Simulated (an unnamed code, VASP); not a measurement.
# C (Diamond): VASP beside the unnamed code, part 2 of 2

Wanted: the spread between two codes on one cell, functional and k mesh. Of the first pair: The structure shown is the end of the unnamed-code relaxation below.

VASP 6.6.1 and the unnamed code.

So far. Step 6 (VASP: single point, PBE, cell relaxed in part, pair 2): The run ends at a pressure of 8.62 GPa, with forces up to 0.0037 eV/Å.

## Step 7: Differences

Both answers:

```
              quantity  unnamed  VASP  difference
        pressure (GPa)    8.59   8.62       -0.03
gap on the k mesh (eV)   4.178  4.171      +0.006
```

The largest component of a force difference here is 2 meV/Å. A gap on the mesh is an upper bound, since the band edges may lie between its points.

## Step 8: unnamed code: relaxation, PBE

The two programs are compared at the cell with which this relaxation starts, whose forces are those of its first step. The cell compared in this pair holds 10.53 Å³, against 11.18 Å³ for the pair before.

The structure compared here is the start of the unnamed-code relaxation; VASP solves that cell, so the two are compared at the walk's first step.

input.yaml reads:

```yaml
crystal:
  lattice:
    - [0.0515920306, 1.7659740173, 1.7659740173]
    - [1.7659740173, 0.0515920306, 1.7659740173]
    - [1.7659740173, 1.7659740173, 0.0515920306]
  atoms:
    - { symbol: C, position: [0.500348091, 0.500348091, 0.500348091] }
    - { symbol: C, position: [0.749651909, 0.749651909, 0.749651909] }
  conventional_axes: [[-1, 1, 0], [0, -1, 1], [1, 1, 1]]
kpoints:
  mp_grid: { grid: [12, 12, 12] }
hamiltonian:
  xc: pbe
  pseudopotentials: { kind: paw, paw: { folder: soft_1 } }
scf:
  occupations: { method: fixed }
output:
  forces: true
  stress: true
  eigenvalues: true
relax:
  adjacent_minimum: "off"
  f_tol: 0.001
  max_steps: 60
  cell: { stress_tol: 0.01, fix: [a, b, gamma] }
```

The run is started by

```bash
dft run input.yaml --threads 4 --pin off --max-ram 10240MiB --backend cpu --events-out ev --progress --plain --runs-dir out
```

Numbers of over 12 decimals in the logs are rounded to 6 here.

What it wrote:

```text
[...]
Crystal: 2 atoms, lattice volume = 10.532 Å³
Basis set: ecut = 420 eV, 193 PW (Γ), exchange–correlation on 36×36×36 points (8 copies of the dense FFT grid, shifted against one another)
Bands: 8, of which v1, the nominal top of the filled ones, is band 4 counted from 1 (3 counted from 0)
Symmetry: 12 space group operations
[...]
k-points: 189 of 1728
[...]
--- Band table (eV; the first three rows and the last of 189) ---
[...]
--- Relaxed structure (5 steps of the walk, 5 accepted, 2 SCFs on fresh bases) ---
[...]
cell:  # Å, volume = 10.5451 Å³
    - [0.053029, 1.767411, 1.767411]
    - [1.767411, 0.053029, 1.767411]
    - [1.767411, 1.767411, 0.053029]
  atoms:
    - { symbol: C, position: [0.500523, 0.500523, 0.500523] }
    - { symbol: C, position: [0.749477, 0.749477, 0.749477] }
[key lines of the parts left out:]
SCF converged after 4 iterations
Free energy (F): -501.460089 eV
Fermi energy:    14.803616 eV
P = ⅓ Tr σ = 39.4587 GPa (394.587 kbar)
```

The job ended after 2.5 s (4 threads of Arm Neoverse V2, shared host; peak memory 0.27 GiB).

## Step 9: VASP: single point, PBE, start cell, pair 3

The same cell, functional and mesh now go to VASP, with its own data sets.

INCAR reads:

```
SYSTEM = C
PREC = Accurate
ENCUT = 520
EDIFF = 1E-06
NELM = 120
ISMEAR = 0
SIGMA = 0.01
LREAL = .FALSE.
ALGO = Normal
GGA = PE
NBANDS = 10
LORBIT = 11
LWAVE = .FALSE.
LCHARG = .FALSE.
ISIF = 2
LASPH = .TRUE.
GGA_COMPAT = .FALSE.
EFERMI = MIDGAP
```

POSCAR reads:

```
C
1.0
    0.0515920000      1.7659740000      1.7659740000
    1.7659740000      0.0515920000      1.7659740000
    1.7659740000      1.7659740000      0.0515920000
C
2
Direct
    0.5003479799      0.5003479799      0.5003479799
    0.7496520201      0.7496520201      0.7496520201
```

KPOINTS reads:

```
Automatic mesh
0
Gamma
12 12 12
0 0 0
```

The projector-augmented-wave data sets are C (PBE family, release 64).

The run is started by

```bash
mpirun -np 1 vasp_std
```

What it wrote:

```text
[... set-up lines as in an earlier step ...]
 entering main loop
       N       E                     dE             d eps       ncg     rms          rms(c)
DAV:   1     0.627825836846E+00    0.62783E+00   -0.49572E+03  4058   0.771E+02
DAV:   2    -0.185082131010E+02   -0.19136E+02   -0.18435E+02  5078   0.131E+02
DAV:   3    -0.188250318225E+02   -0.31682E+00   -0.31630E+00  4468   0.133E+01
DAV:   4    -0.188255360325E+02   -0.50421E-03   -0.50419E-03  4142   0.647E-01
[...]
DAV:   9    -0.180250461047E+02   -0.25608E-04   -0.65706E-05  4676   0.704E-02    0.255E-02
DAV:  10    -0.180250667800E+02   -0.20675E-04   -0.14777E-05  4092   0.377E-02    0.544E-03
DAV:  11    -0.180250669505E+02   -0.17045E-06   -0.47076E-07  4356   0.707E-03
   1 F= -.18025067E+02 E0= -.18025067E+02  d E =0.000000E+00
```

Parts of OUTCAR (step 9):

```text
  Total        2.7061168      2.7061168      2.7061168     -1.2776689     -1.2776689     -1.2776689
  in kB      411.6514604    411.6514604    411.6514604   -194.3575612   -194.3575612   -194.3575612
  external PRESSURE =     411.6514604 kB  Pullay stress =       0.0000000 kB

 POSITION                                       TOTAL-FORCE (eV/Angst)
 -----------------------------------------------------------------------------------
      1.79302      1.79302      1.79302         0.056280      0.056280      0.056280
      2.68641      2.68641      2.68641        -0.056280     -0.056280     -0.056280
 -----------------------------------------------------------------------------------
    total drift:                               -0.000000     -0.000000      0.000000

  FREE ENERGIE OF THE ION-ELECTRON SYSTEM (eV)
  ---------------------------------------------------
  free  energy   TOTEN  =       -18.0250669505 eV

  energy  without entropy=      -18.0250669505  energy(sigma->0) =      -18.02506695

[... 1 part as in an earlier step ...]

[... 2 further parts left out ...]
[key lines of the parts left out:]
E-fermi :  12.9705
```

The run ends at a pressure of 41.17 GPa, with forces up to 0.097 eV/Å.

## Step 10: Comparison

What differs besides the data sets and the points named for the pairs above, as far as they apply: the cutoff is 420 eV in the unnamed code and 520 eV in VASP. Total energies have different zeros and are not compared.

Forces (eV/Å; atoms numbered as in POSCAR):

```
atom         unnamed x, y, z            VASP x, y, z
  C1     0.048, 0.048, 0.048     0.056, 0.056, 0.056
  C2  -0.048, -0.048, -0.048  -0.056, -0.056, -0.056
```

The forces differ by 8.8 meV/Å r.m.s., which is 15.5 % of the r.m.s. force of 0.056 eV/Å (both taken over all components).

## Step 11: What came out

```json
{"difference in gap on the k mesh (single point, PBE, cell relaxed in part, pair 1)": "0.0073 eV", "difference in gap on the k mesh (single point, PBE, cell relaxed in part, pair 2)": "0.0063 eV", "r.m.s. force difference (single point, PBE, start cell, pair 3)": "8.8 meV/Å"}
```

**Reading.** The r.m.s. force difference is 8.8 meV/Å (single point, PBE, start cell, pair 3), within the 12 meV/Å picked in this series as the mark of a large difference. 10 further pairs of this series are not shown here. Such differences can come from data sets, numerical settings and the points named under the comparisons, not from the functional's error against experiment.

[Lines on the potential files, build, host, timing and source positions are cut from VASP's logs without a mark.]

[Logs are printed without paths, hosts, clocks, repeated set-up lines and the standing remarks that a program may print on its own settings, such as how far it seeks lower states.]

[Hosts, paths, dates, database ids (printed as entryN), source tags and the programs' standing remarks are cut or masked in the printed files.]

[VASP runs that did not converge can be left out without a line of their own.]
